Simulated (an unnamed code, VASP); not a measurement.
**SiO2 (amorphous SiO2) in two plane-wave programs**

Aim: how closely do two programs agree when they are given the same cell, functional and k mesh? Of the first pair: The structure shown is the start of the unnamed-code relaxation below; VASP solves that cell, so the two are compared at the walk's first step.

Main program and level: unnamed code; plane waves, with VASP 6.6.1 beside it; PBE.

## 1. Set-up

The cell holds 96 atoms: 32 Si and 64 O. Its edges and angles: a = 11.322 Å, b = 11.322 Å, c = 11.322 Å, α = 90.0°, β = 90.0°, γ = 90.0°. As first built, before any earlier steps moved the atoms or strained the cell (in the runner's words): 96 atoms (32 Si, 64 O) placed at random at 2.2 g/cm^3, melted at 5000 K for 10 ps at fixed volume with the Morse and Coulomb pair potential with partial charges (Pedone, Malavasi, Menziani, Cormack and Segre, J. Phys. Chem. B 110, 11780 (2006)). Quenched from 5000 K to 300 K at 50 K/ps and fixed volume, held 5 ps, then minimised at fixed cell.

## 2. The unnamed code: relaxation, PBE

The unnamed code runs on its default PAW (the set named soft_2) files.

The two programs are compared at the cell with which this relaxation starts, whose forces are those of its first step.

The input, input.yaml:

```yaml
crystal:
  lattice:
    - [11.3216, 0.0, 0.0]
    - [0.0, 11.3216, 0.0]
    - [0.0, 0.0, 11.3216]
  atoms:
    - { symbol: Si, position: [0.3215, 0.24814, 0.61279] }
    - { symbol: Si, position: [0.0076, 0.14403, 0.04753] }
    - { symbol: Si, position: [0.37355, 0.06593, 0.81467] }
    - { symbol: Si, position: [0.93134, 0.01389, 0.45904] }
    - { symbol: Si, position: [0.77166, 0.24127, 0.48239] }
    - { symbol: Si, position: [0.63026, 0.55535, 0.31505] }
    - { symbol: Si, position: [0.07687, 0.77598, 0.04047] }
    - { symbol: Si, position: [0.37576, 0.84041, 0.45164] }
    - { symbol: Si, position: [0.63237, 0.39382, 0.08694] }
    - { symbol: Si, position: [0.91012, 0.93857, 0.19848] }
    - { symbol: Si, position: [0.42986, 0.21736, 0.02771] }
    - { symbol: Si, position: [0.95193, 0.84913, 0.6818] }
    - { symbol: Si, position: [0.47555, 0.56636, 0.71904] }
    - { symbol: Si, position: [0.23344, 0.16303, 0.2055] }
    - { symbol: Si, position: [0.69835, 0.83868, 0.06261] }
    - { symbol: Si, position: [0.88972, 0.47482, 0.36987] }
    - { symbol: Si, position: [0.70252, 0.4683, 0.83092] }
    - { symbol: Si, position: [0.08756, 0.36102, 0.74202] }
    - { symbol: Si, position: [0.20451, 0.05344, 0.44857] }
    - { symbol: Si, position: [0.29093, 0.40126, 0.31036] }
    - { symbol: Si, position: [0.90362, 0.39199, 0.11132] }
    - { symbol: Si, position: [0.29774, 0.43979, 0.90348] }
    - { symbol: Si, position: [0.51636, 0.34816, 0.44449] }
    - { symbol: Si, position: [0.11596, 0.97644, 0.86101] }
    - { symbol: Si, position: [0.48955, 0.77448, 0.22301] }
    - { symbol: Si, position: [0.02518, 0.58869, 0.59458] }
    - { symbol: Si, position: [0.86144, 0.62946, 0.96019] }
    - { symbol: Si, position: [0.50992, 0.84983, 0.70103] }
    - { symbol: Si, position: [0.28871, 0.58889, 0.5127] }
    - { symbol: Si, position: [0.74446, 0.95814, 0.81531] }
[... 60 atom lines left out ...]
    - { symbol: O, position: [0.35608, 0.16865, 0.13767] }
    - { symbol: O, position: [0.77172, 0.55061, 0.33344] }
    - { symbol: O, position: [0.91028, 0.92649, 0.56852] }
    - { symbol: O, position: [0.20058, 0.31358, 0.65989] }
    - { symbol: O, position: [0.60011, 0.48284, 0.19294] }
    - { symbol: O, position: [0.13552, 0.14342, 0.10738] }
kpoints:
  mp_grid: { grid: [1, 1, 1] }
hamiltonian:
  xc: pbe
scf:
  occupations: { method: fermi_dirac, width: 0.025 }
output:
  forces: true
relax:
  f_tol: 0.04
  max_steps: 250
  cell: {}
```

Started as:

```bash
> dft run input.yaml --threads 4 --pin off --max-ram 8192MiB --backend cpu --events-out ev --progress --plain --runs-dir out
```

Numbers of over 12 decimals in the logs are rounded to 6 here.

Output:

```text
Engine: dft, aarch64-unknown-linux-gnu
Pseudopotentials: kind: paw
Pseudopotential: Si, paw, valence charge 4, recommended cutoff 420 eV (normal), Si.paw
Pseudopotential: O, paw, valence charge 6, recommended cutoff 420 eV (normal), O.paw
Functional definition: PBE
  parameter kappa = 0.804
  parameter beta = 0.066725
  exchange = pbe_x(kappa = kappa, mu = beta*pi^2/3)
  correlation = pbe_c(beta = beta)
Crystal: 96 atoms, lattice volume = 1451.187 Å³
Basis set: ecut = 420 eV, 28353 PW (Γ), exchange–correlation on 160×160×160 points (8 copies of the dense FFT grid, shifted against one another)
Bands: 352, of which v1, the nominal top of the filled ones, is band 256 counted from 1 (255 counted from 0)
Symmetry: 1 space group operations
Space group: P1 (ITA 1), of the structure as read, at distance tolerance 1.1e-4 Å
k-points: 1
Non-local potential: Si, projectors of the file, l = 0: 2, l = 1: 2, l = 2: 2
Non-local potential: O, projectors of the file, l = 0: 2, l = 1: 2, l = 2: 1
PAW form: soft (Blöchl's): semilocal exchange-correlation on the pseudo side does not see the compensation charge
PAW one-centre angular grid: Si, 110 points (default); XC on 64 Gauss nodes
PAW one-centre angular grid: O, 110 points (default); XC on 64 Gauss nodes
Initial density: superposition of atomic densities (neutral atoms: chi_scale 0, normalization atom), corrected by the library's trained network
Initial wavefunctions: pseudopotential atomic-orbital guess
Functional: x = pbe(κ = 0.804, μ = 0.219515), c = pbe(β = 0.066725)
SCF iter   1: F=—  HF=-56762.388334 eV  |F-HF|=—  |Δ(HF+E_count)|=         —  Δρ=1.90e-3  dr2=4.47e-2  ethr=1.77e-3  ⟨swp⟩=6.0  Hψ=1681  notcnv=0  defer=56
preconditioner: auto → Resta (q_TF=auto, 2.293 Å⁻¹)  ε∞=2.8  [insulator: Δε(μ)=4.909 eV  Ē_g=16.352 eV  σ=0.025 eV  W_gap=1.00  n_scr=304 (ndim 8)  ℏωp=22.1 eV  f_vac=0.249  D(μ)=0.00/eV (n_scr^D=0)  ε∞_Penn≈2.8]
SCF iter   2: F=—  HF=-56762.395951 eV  |F-HF|=—  |Δ(HF+E_count)|=   7.62e-3  Δρ=8.82e-4  dr2=8.20e-3  ethr=8.73e-6  ⟨swp⟩=2.0  Hψ=604  notcnv=0  defer=89
SCF iter   3: F=—  HF=-56762.399242 eV  |F-HF|=—  |Δ(HF+E_count)|=   3.29e-3  Δρ=3.46e-4  dr2=2.11e-3  ethr=1.60e-6  ⟨swp⟩=3.0  Hψ=457  notcnv=0  defer=89
SCF iter   4: F=—  HF=-56762.399701 eV  |F-HF|=—  |Δ(HF+E_count)|=   4.59e-4  Δρ=9.10e-5  dr2=1.62e-4  ethr=4.12e-7  ⟨swp⟩=2.0  Hψ=460  notcnv=0  defer=89
SCF iter   5: F=—  HF=-56762.399703 eV  |F-HF|=—  |Δ(HF+E_count)|=   2.59e-6  Δρ=5.90e-5  dr2=4.24e-5  ethr=3.16e-8  ⟨swp⟩=2.0  Hψ=492  notcnv=0  defer=89
SCF iter   6: F=—  HF=-56762.397562 eV  |F-HF|=—  |Δ(HF+E_count)|=   2.14e-3  Δρ=1.52e-5  dr2=3.54e-6  ethr=8.28e-9  ⟨swp⟩=3.0  Hψ=515  notcnv=0  defer=89
SCF iter   7: F=—  HF=-56762.397562 eV  |F-HF|=—  |Δ(HF+E_count)|=   6.61e-7  Δρ=4.83e-6  dr2=4.34e-7  ethr=6.91e-10  ⟨swp⟩=2.0  Hψ=484  notcnv=0  defer=89
SCF iter   8: F=—  HF=-56762.397562 eV  |F-HF|=—  |Δ(HF+E_count)|=   1.73e-7  Δρ=4.00e-6  dr2=1.82e-7  ethr=1.95e-11  ⟨swp⟩=4.0  Hψ=1060  notcnv=0
SCF iter   9: F=-56762.397562 eV  HF=-56762.397562 eV  |F-HF|=7.95e-9  |Δ(HF+E_count)|=   7.21e-8  Δρ=7.03e-7  dr2=8.42e-9  ethr=1.95e-11  ⟨swp⟩=4.0  Hψ=1034  notcnv=0
SCF 1 converged in 9 iterations: F = -56762.397562 eV  dr2 = 8.42e-9
  greatest PAW one-centre occupation: 0.864 electrons in one spin orbital (limit 2), on the O atom at site 67 (counted from 0), in its partial waves of l = 0
relax step   1: F+E_penalty+E_count = -56762.39756151 eV  Δ(F+E_penalty+E_count) = +0.000e0 eV  max|allowed force component| = 2.377e0 eV/Å  Δτ_max = 0.0000 Å  P = +1.976 GPa  Ω = 1451.187 Å³  (9 SCF iters, dr2 threshold 1.00e-7 eV, accepted)
Crystal: 96 atoms, lattice volume = 1455.892 Å³
Basis set: ecut = 420 eV, 28447 PW (Γ), exchange–correlation on 160×160×160 points (8 copies of the dense FFT grid, shifted against one another)
Initial density: handed on by an earlier stage of this run
Initial wavefunctions: those handed on with the density
iter 1 solved again at ethr=5.04e-5 eV; its pass at ethr=3.10e-3 eV (dr2=2.58e-1 eV) is discarded
SCF iter   1: F=—  HF=-56763.902143 eV  |F-HF|=—  |Δ(HF+E_count)|=         —  Δρ=5.17e-3  dr2=2.60e-1  ethr=5.04e-5  ⟨swp⟩=7.0  Hψ=1764  notcnv=0
preconditioner: auto → Resta (q_TF=auto, 2.292 Å⁻¹)  ε∞=2.8  [insulator: Δε(μ)=5.041 eV  Ē_g=16.343 eV  σ=0.025 eV  W_gap=1.00  n_scr=290 (ndim 8)  ℏωp=22.0 eV  f_vac=0.250  D(μ)=0.00/eV (n_scr^D=0)  ε∞_Penn≈2.8]
SCF iter   2: F=—  HF=-56763.853366 eV  |F-HF|=—  |Δ(HF+E_count)|=   4.88e-2  Δρ=2.64e-3  dr2=6.35e-2  ethr=5.04e-5  ⟨swp⟩=5.0  Hψ=662  notcnv=0
SCF iter   3: F=—  HF=-56763.847975 eV  |F-HF|=—  |Δ(HF+E_count)|=   5.39e-3  Δρ=8.74e-4  dr2=8.00e-3  ethr=1.24e-5  ⟨swp⟩=2.0  Hψ=638  notcnv=0
SCF iter   4: F=—  HF=-56763.843869 eV  |F-HF|=—  |Δ(HF+E_count)|=   4.11e-3  Δρ=1.95e-4  dr2=4.97e-4  ethr=1.56e-6  ⟨swp⟩=2.0  Hψ=578  notcnv=0
[...]
atom  92  O     -0.00045090     0.00123748    -0.00041335
  atom  93  O      0.00067573    -0.00193694    -0.00484944
  atom  94  O      0.00071114    -0.00081651    -0.00072842
  atom  95  O      0.00053968     0.00047140    -0.00197229
  atom  96  O     -0.00393112    -0.00397337    -0.00679474
  max |Σ_I F_I| component: 3.24e-5 eV/Å
--- Stress (GPa, compression-positive) ---
        0.010747      -0.002492       0.006047
       -0.002494       0.019557       0.003627
        0.006050       0.003626      -0.002771
  P = ⅓ Tr σ = 0.0092 GPa (0.092 kbar)
--- Relaxed structure (7 steps of the walk, 7 accepted, 2 SCFs on fresh bases) ---
  F+E_penalty+E_count = -56766.55576255 eV   max|allowed force component| = 1.105e-2 eV/Å   (the final SCF, on the basis selected at the relaxed cell)
  cell:  # Å, volume = 1398.7708 Å³
    - [11.174538, -0.010168, -0.167347]
    - [-0.010168, 10.880213, -0.080172]
    - [-0.167347, -0.080172, 11.507922]
  atoms:
    - { symbol: Si, position: [0.327490, 0.240687, 0.604384] }
    - { symbol: Si, position: [0.017579, 0.149359, 0.058896] }
    - { symbol: Si, position: [0.355052, 0.064024, 0.812663] }
    - { symbol: Si, position: [0.937580, 0.010128, 0.457478] }
    - { symbol: Si, position: [0.770277, 0.240056, 0.482345] }
    - { symbol: Si, position: [0.631310, 0.544311, 0.309661] }
    - { symbol: Si, position: [0.073027, 0.781273, 0.044182] }
    - { symbol: Si, position: [0.382786, 0.832620, 0.444146] }
    - { symbol: Si, position: [0.640473, 0.379463, 0.088102] }
    - { symbol: Si, position: [0.911111, 0.953472, 0.202492] }
    - { symbol: Si, position: [0.429870, 0.209438, 0.026336] }
    - { symbol: Si, position: [0.941644, 0.849191, 0.684977] }
    - { symbol: Si, position: [0.472846, 0.569720, 0.728116] }
    - { symbol: Si, position: [0.244455, 0.160543, 0.201177] }
    - { symbol: Si, position: [0.698002, 0.858400, 0.063430] }
    - { symbol: Si, position: [0.891567, 0.475206, 0.369833] }
    - { symbol: Si, position: [0.701287, 0.469078, 0.844197] }
    - { symbol: Si, position: [0.093263, 0.353734, 0.726174] }
    - { symbol: Si, position: [0.210290, 0.045753, 0.433374] }
    - { symbol: Si, position: [0.295379, 0.399362, 0.311876] }
    - { symbol: Si, position: [0.906282, 0.394271, 0.123843] }
    - { symbol: Si, position: [0.293270, 0.439557, 0.904668] }
    - { symbol: Si, position: [0.519253, 0.343564, 0.442875] }
    - { symbol: Si, position: [0.103808, 0.979734, 0.875430] }
    - { symbol: Si, position: [0.494711, 0.777417, 0.219704] }
    - { symbol: Si, position: [0.034504, 0.591578, 0.585990] }
    - { symbol: Si, position: [0.856478, 0.636911, 0.974760] }
    - { symbol: Si, position: [0.494278, 0.854429, 0.700144] }
    - { symbol: Si, position: [0.294261, 0.585494, 0.511028] }
    - { symbol: Si, position: [0.733384, 0.960712, 0.810075] }
    - { symbol: Si, position: [0.277642, 0.614455, 0.122732] }
    - { symbol: Si, position: [0.835542, 0.232749, 0.750098] }
    - { symbol: O, position: [0.262908, 0.912641, 0.470570] }
    - { symbol: O, position: [0.578659, 0.481455, 0.427517] }
    - { symbol: O, position: [0.336429, 0.691392, 0.422831] }
    - { symbol: O, position: [0.175647, 0.629193, 0.578596] }
    - { symbol: O, position: [0.564305, 0.255480, 0.060608] }
    - { symbol: O, position: [-0.00440392, 0.859254, 0.134681] }
    - { symbol: O, position: [0.792354, 0.097995, 0.796453] }
    - { symbol: O, position: [0.445926, 0.870559, 0.322484] }
    - { symbol: O, position: [0.961653, 0.425365, 0.254773] }
    - { symbol: O, position: [0.024466, 0.470632, 0.667061] }
    - { symbol: O, position: [0.407125, 0.564642, 0.600349] }
    - { symbol: O, position: [0.773101, 0.334070, 0.130069] }
    - { symbol: O, position: [0.054035, 0.914600, 0.755191] }
    - { symbol: O, position: [0.845236, 0.356836, 0.438794] }
    - { symbol: O, position: [0.774169, 0.245384, 0.622204] }
    - { symbol: O, position: [0.696745, 0.938543, 0.944543] }
    - { symbol: O, position: [0.758196, 0.723762, 0.038688] }
    - { symbol: O, position: [0.977337, 0.559465, 0.456159] }
    - { symbol: O, position: [0.425152, 0.331800, 0.331779] }
    - { symbol: O, position: [0.943331, 0.094398, 0.166708] }
    - { symbol: O, position: [0.629728, 0.244717, 0.436870] }
    - { symbol: O, position: [0.967242, 0.707615, 0.646093] }
    - { symbol: O, position: [0.828954, 0.855321, 0.771425] }
    - { symbol: O, position: [0.385447, 0.927443, 0.762693] }
[...]
- { symbol: O, position: [0.258006, 0.461792, 0.435510] }
    - { symbol: O, position: [0.980552, 0.710794, 0.952213] }
    - { symbol: O, position: [0.377348, 0.160123, 0.148039] }
    - { symbol: O, position: [0.776413, 0.556152, 0.325287] }
    - { symbol: O, position: [0.908014, 0.927941, 0.569129] }
    - { symbol: O, position: [0.201177, 0.306608, 0.641358] }
    - { symbol: O, position: [0.589816, 0.463895, 0.193833] }
    - { symbol: O, position: [0.159468, 0.138613, 0.087170] }
```

Elapsed: 2 min, on 4 threads of Arm Neoverse V2, shared host; peak memory 1.6 GiB.

In the SCF lines HF is the Harris–Foulkes energy and dr2 the Hartree energy of the density residual, in eV; the loop may stop once dr2 is under the threshold and the program's other checks hold. Hψ counts applications of the Hamiltonian.

## 3. VASP: single point, PBE, start cell, pair 1

The same cell, functional, mesh and smearing now go to VASP, with its own data sets.

Lines of VASP's logs that name or quote its potential files are left out.

The input, INCAR:

```
SYSTEM = SiO2
PREC = Accurate
ENCUT = 520
EDIFF = 1E-06
NELM = 120
ISMEAR = -1
SIGMA = 0.025
LREAL = Auto
ALGO = Normal
GGA = PE
NBANDS = 328
LORBIT = 11
LWAVE = .FALSE.
LCHARG = .FALSE.
ISIF = 2
LASPH = .TRUE.
GGA_COMPAT = .FALSE.
EFERMI = MIDGAP
NCORE = 2
```

The input, POSCAR:

```
SiO2
1.0
   11.3216000000      0.0000000000      0.0000000000
    0.0000000000     11.3216000000      0.0000000000
    0.0000000000      0.0000000000     11.3216000000
Si O
32 64
Direct
    0.3215004946      0.2481363058      0.6127932448
    0.0075960995      0.1440255794      0.0475286179
    0.3735514415      0.0659270774      0.8146728378
    0.9313436263      0.0138937959      0.4590428915
    0.7716577162      0.2412733183      0.4823876484
    0.6302642736      0.5553543669      0.3150526427
    0.0768707603      0.7759768937      0.0404713115
    0.3757596099      0.8404112493      0.4516411108
    0.6323664500      0.3938224279      0.0869400085
    0.9101187111      0.9385687535      0.1984790136
    0.4298597371      0.2173632702      0.0277080978
    0.9519325890      0.8491290984      0.6818029254
    0.4755511588      0.5663598785      0.7190414782
    0.2334387366      0.1630334935      0.2055009893
    0.6983465235      0.8386800452      0.0626059921
    0.8897240673      0.4748180469      0.3698682165
    0.7025155455      0.4682995336      0.8309161249
    0.0875582956      0.3610178773      0.7420240955
    0.2045117298      0.0534376767      0.4485673403
    0.2909306105      0.4012595393      0.3103624929
    0.9036178632      0.3919940644      0.1113181882
    0.2977406020      0.4397876625      0.9034765404
    0.5163581119      0.3481575042      0.4444866450
    0.1159641747      0.9764432589      0.8610090447
    0.4895509469      0.7744841718      0.2230073488
    0.0251819531      0.5886888779      0.5945802713
    0.8614418457      0.6294605003      0.9601911391
    0.5099190927      0.8498268796      0.7010316563
    0.2887136094      0.5888920294      0.5127013850
    0.7444619135      0.9581419587      0.8153087903
[... 60 atom lines left out ...]
    0.3560804127      0.1686510741      0.1376660543
    0.7717195449      0.5506112210      0.3334422696
    0.9102776993      0.9264856557      0.5685238836
    0.2005811899      0.3135775862      0.6598890616
    0.6001095252      0.4828381148      0.1929409271
    0.1355197145      0.1434161249      0.1073788157
```

The input, KPOINTS:

```
Automatic mesh
0
Gamma
1 1 1
0 0 0
```

Potentials, in the order of the species: Si and O (PBE family, release 64).

Started as:

```bash
> mpirun -np 8 vasp_gam
```

Output:

```text
[banner, memory and clock lines left out]
running    8 mpi-ranks, on    1 nodes
[...]
LDA part: xc-table for (Slater+PW92), standard interpolation
 POSCAR, INCAR and KPOINTS ok, starting setup
[...]
entering main loop
       N       E                     dE             d eps       ncg     rms          rms(c)
DAV:   1     0.473259557058E+04    0.47326E+04   -0.29898E+05   672   0.150E+03
DAV:   2    -0.426345481810E+03   -0.51589E+04   -0.50061E+04   808   0.371E+02
DAV:   3    -0.849429882952E+03   -0.42308E+03   -0.42057E+03   776   0.114E+02
DAV:   4    -0.858059529413E+03   -0.86296E+01   -0.85937E+01   792   0.175E+01
[...]
DAV:  18    -0.751010970735E+03    0.48820E-05   -0.24652E-05   840   0.134E-02    0.145E-02
DAV:  19    -0.751010969594E+03    0.11416E-05   -0.39893E-06   664   0.448E-03    0.874E-03
DAV:  20    -0.751010968950E+03    0.64360E-06   -0.93212E-07   520   0.332E-03
   1 F= -.75101097E+03 E0= -.75101097E+03  d E =0.000000E+00
```

Parts of OUTCAR (step 3):

```text
  Total       17.1132136      2.3501536     36.4671920      0.5732683     -5.6899918     -9.8252697
  in kB       18.8937748      2.5946776     40.2614568      0.6329146     -6.2820125    -10.8475496
  external PRESSURE =      20.5833031 kB  Pullay stress =       0.0000000 kB

 POSITION                                       TOTAL-FORCE (eV/Angst)
 -----------------------------------------------------------------------------------
      3.63990      2.80930      6.93780        -1.054299     -0.529035      0.101367
      0.08600      1.63060      0.53810         0.456672     -1.215613      0.875211
      4.22920      0.74640      9.22340        -0.655269      0.177678     -0.503107
     10.54430      0.15730      5.19710         0.895416      0.600065      0.183204
      8.73640      2.73160      5.46140         0.188823      0.995129      0.335166
      7.13560      6.28750      3.56690         0.228258     -2.058465     -0.815410
      0.87030      8.78530      0.45820        -1.250561      0.654560     -0.522370
      4.25420      9.51480      5.11330        -0.063469     -0.737143      0.785649
      7.15940      4.45870      0.98430         1.448228      1.232797     -0.240530
     10.30400     10.62610      2.24710         0.796626      0.421442     -2.100114
      4.86670      2.46090      0.31370        -1.745997      1.643300     -1.035188
     10.77740      9.61350      7.71910         0.415418      1.226213      0.275060
[...]
1.88280      6.92020      6.55000        -0.719609      0.564804      0.482749
[...]
-----------------------------------------------------------------------------------
    total drift:                               -0.028651      0.024100      0.030241

  FREE ENERGIE OF THE ION-ELECTRON SYSTEM (eV)
  ---------------------------------------------------
  free  energy   TOTEN  =      -751.0109689502 eV

  energy  without entropy=     -751.0109689502  energy(sigma->0) =     -751.01096895

[... 3 further parts left out ...]
[key lines of the parts left out:]
E-fermi :   2.5224
```

The run ends at a pressure of 2.06 GPa, with forces up to 2.8 eV/Å.

## 4. Side by side

Known differences besides the potentials themselves: the cutoff is 420 eV in the unnamed code and 520 eV in VASP (PREC = Accurate, projectors in real space). Total energies have different zeros and are not compared.

Forces on 9 of the 96 atoms, those with the largest forces and the largest differences (eV/Å; atoms numbered as in POSCAR):

```tsv
atom	unnamed code x, y, z	VASP x, y, z
Si6	0.229, -2.090, -0.820	0.228, -2.058, -0.815
Si10	0.802, 0.436, -2.137	0.797, 0.421, -2.100
Si11	-1.772, 1.659, -1.054	-1.746, 1.643, -1.035
Si12	0.410, 1.267, 0.294	0.415, 1.226, 0.275
Si15	2.377, -1.196, -0.838	2.339, -1.183, -0.836
Si21	-1.802, 0.720, 0.484	-1.756, 0.703, 0.477
Si23	-0.345, 0.475, -1.050	-0.324, 0.453, -1.016
Si25	0.196, -1.852, 0.906	0.197, -1.834, 0.885
Si27	-0.862, -0.469, 1.714	-0.859, -0.470, 1.706
```

The forces differ by 11 meV/Å r.m.s., which is 1.6 % of the r.m.s. force of 0.687 eV/Å (both taken over all components).

## 5. The unnamed code: relaxation, PBE

This run makes the geometry at which the two programs are then compared. The cell compared in this pair holds 1398.77 Å³, against 1451.19 Å³ for the pair before.

The structure compared here is the end of the unnamed-code relaxation.

This is the run of step 2 again, met here at its other cell.

[end of part 1 of 2]

[Lines on the potential files, build, host, timing and source positions are cut from VASP's logs without a mark.]

[Logs are printed without paths, hosts, clocks, repeated set-up lines and the standing remarks that a program may print on its own settings, such as how far it seeks lower states.]

[Hosts, paths, dates, database ids (printed as entryN), source tags and the programs' standing remarks are cut or masked in the printed files.]

[VASP runs that did not converge can be left out without a line of their own.]
